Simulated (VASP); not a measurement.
## SiC: relaxation of the atoms with PBE

Slab: SiC, a slab with vacuum.

```xyz
6
Lattice="3.0967 0.0000 0.0000 0.0000 3.0967 0.0000 0.0000 0.0000 19.4743" Properties=species:S:1:pos:R:3 pbc="T T T"
C     0.0000    1.5484    7.0000
C     1.5484    0.0000    9.1897
C     0.0000    1.5484   11.3795
Si    1.5484    1.5484    8.0949
Si    0.0000    0.0000   10.2846
Si    1.5484    1.5484   12.4743
```

```yaml
Program: VASP 6.6.1
Task: relaxation of the atoms
Functional: PBE
Potentials_or_basis: VASP PAW PBE potentials, release 64 (C, Si)
Cutoff: 520 eV
k_mesh: 9 × 9 × 1
Occupations: gaussian, width 0.05 eV
Spin: no spin polarisation
Dipole_correction: yes
Atoms_held_fixed_from_0: "[0, 3, 1]"
Further_INCAR_settings: ALGO = Normal; EDIFF = 1e-07; IBRION = 2; EDIFFG = -0.03; NSW = 70
```

```json
{
 "Energy gained by relaxing": "1.1 meV/atom",
 "Ionic steps": "7",
 "Band gap on the k mesh": "zero (bands 12 and 13 overlap by 0.39 eV)"
}
```

The path:
| step | energy change (eV) | largest force on free atoms (eV/Å) | pressure (GPa) |
| --- | --- | --- | --- |
| 1 | 0.0000 | 0.4719 | -1.85 |
| 2 | -0.0056 | 0.1313 | -1.94 |
| 3 | -0.0059 | 0.0925 | -1.93 |
| 4 | -0.0062 | 0.0593 | -1.91 |
| 5 | -0.0062 | 0.0671 | -1.91 |
| 6 | -0.0064 | 0.0487 | -1.87 |
| 7 | -0.0067 | 0.0153 | -1.81 |

Final structure:
```xyz
6
Lattice="3.0967 0.0000 0.0000 0.0000 3.0967 0.0000 0.0000 0.0000 19.4743" Properties=species:S:1:pos:R:3 pbc="T T T"
C     0.0000    1.5484    7.0000
C     1.5484    0.0000    9.1897
C     0.0000    1.5484   11.3618
Si    1.5484    1.5484    8.0949
Si    0.0000    0.0000   10.2611
Si    1.5484    1.5484   12.4727
```

Levels at points of the mesh, in eV from the Fermi level:
| k point | band 10 | band 11 | band 12 | band 13 | band 14 | band 15 |
| --- | --- | --- | --- | --- | --- | --- |
| (0.00, 0.00, 0.00) | -1.12 | -0.35 | -0.08 | 1.72 | 1.99 | 3.70 |

Wall time 4.3 min on 1 × NVIDIA H100 80GB with 1 thread of AMD EPYC 7R13 Processor (Zen 3), on a shared host, peak memory 1.4 GiB.

Caveat: semilocal functionals underestimate gaps, so a narrow gap can read as zero.
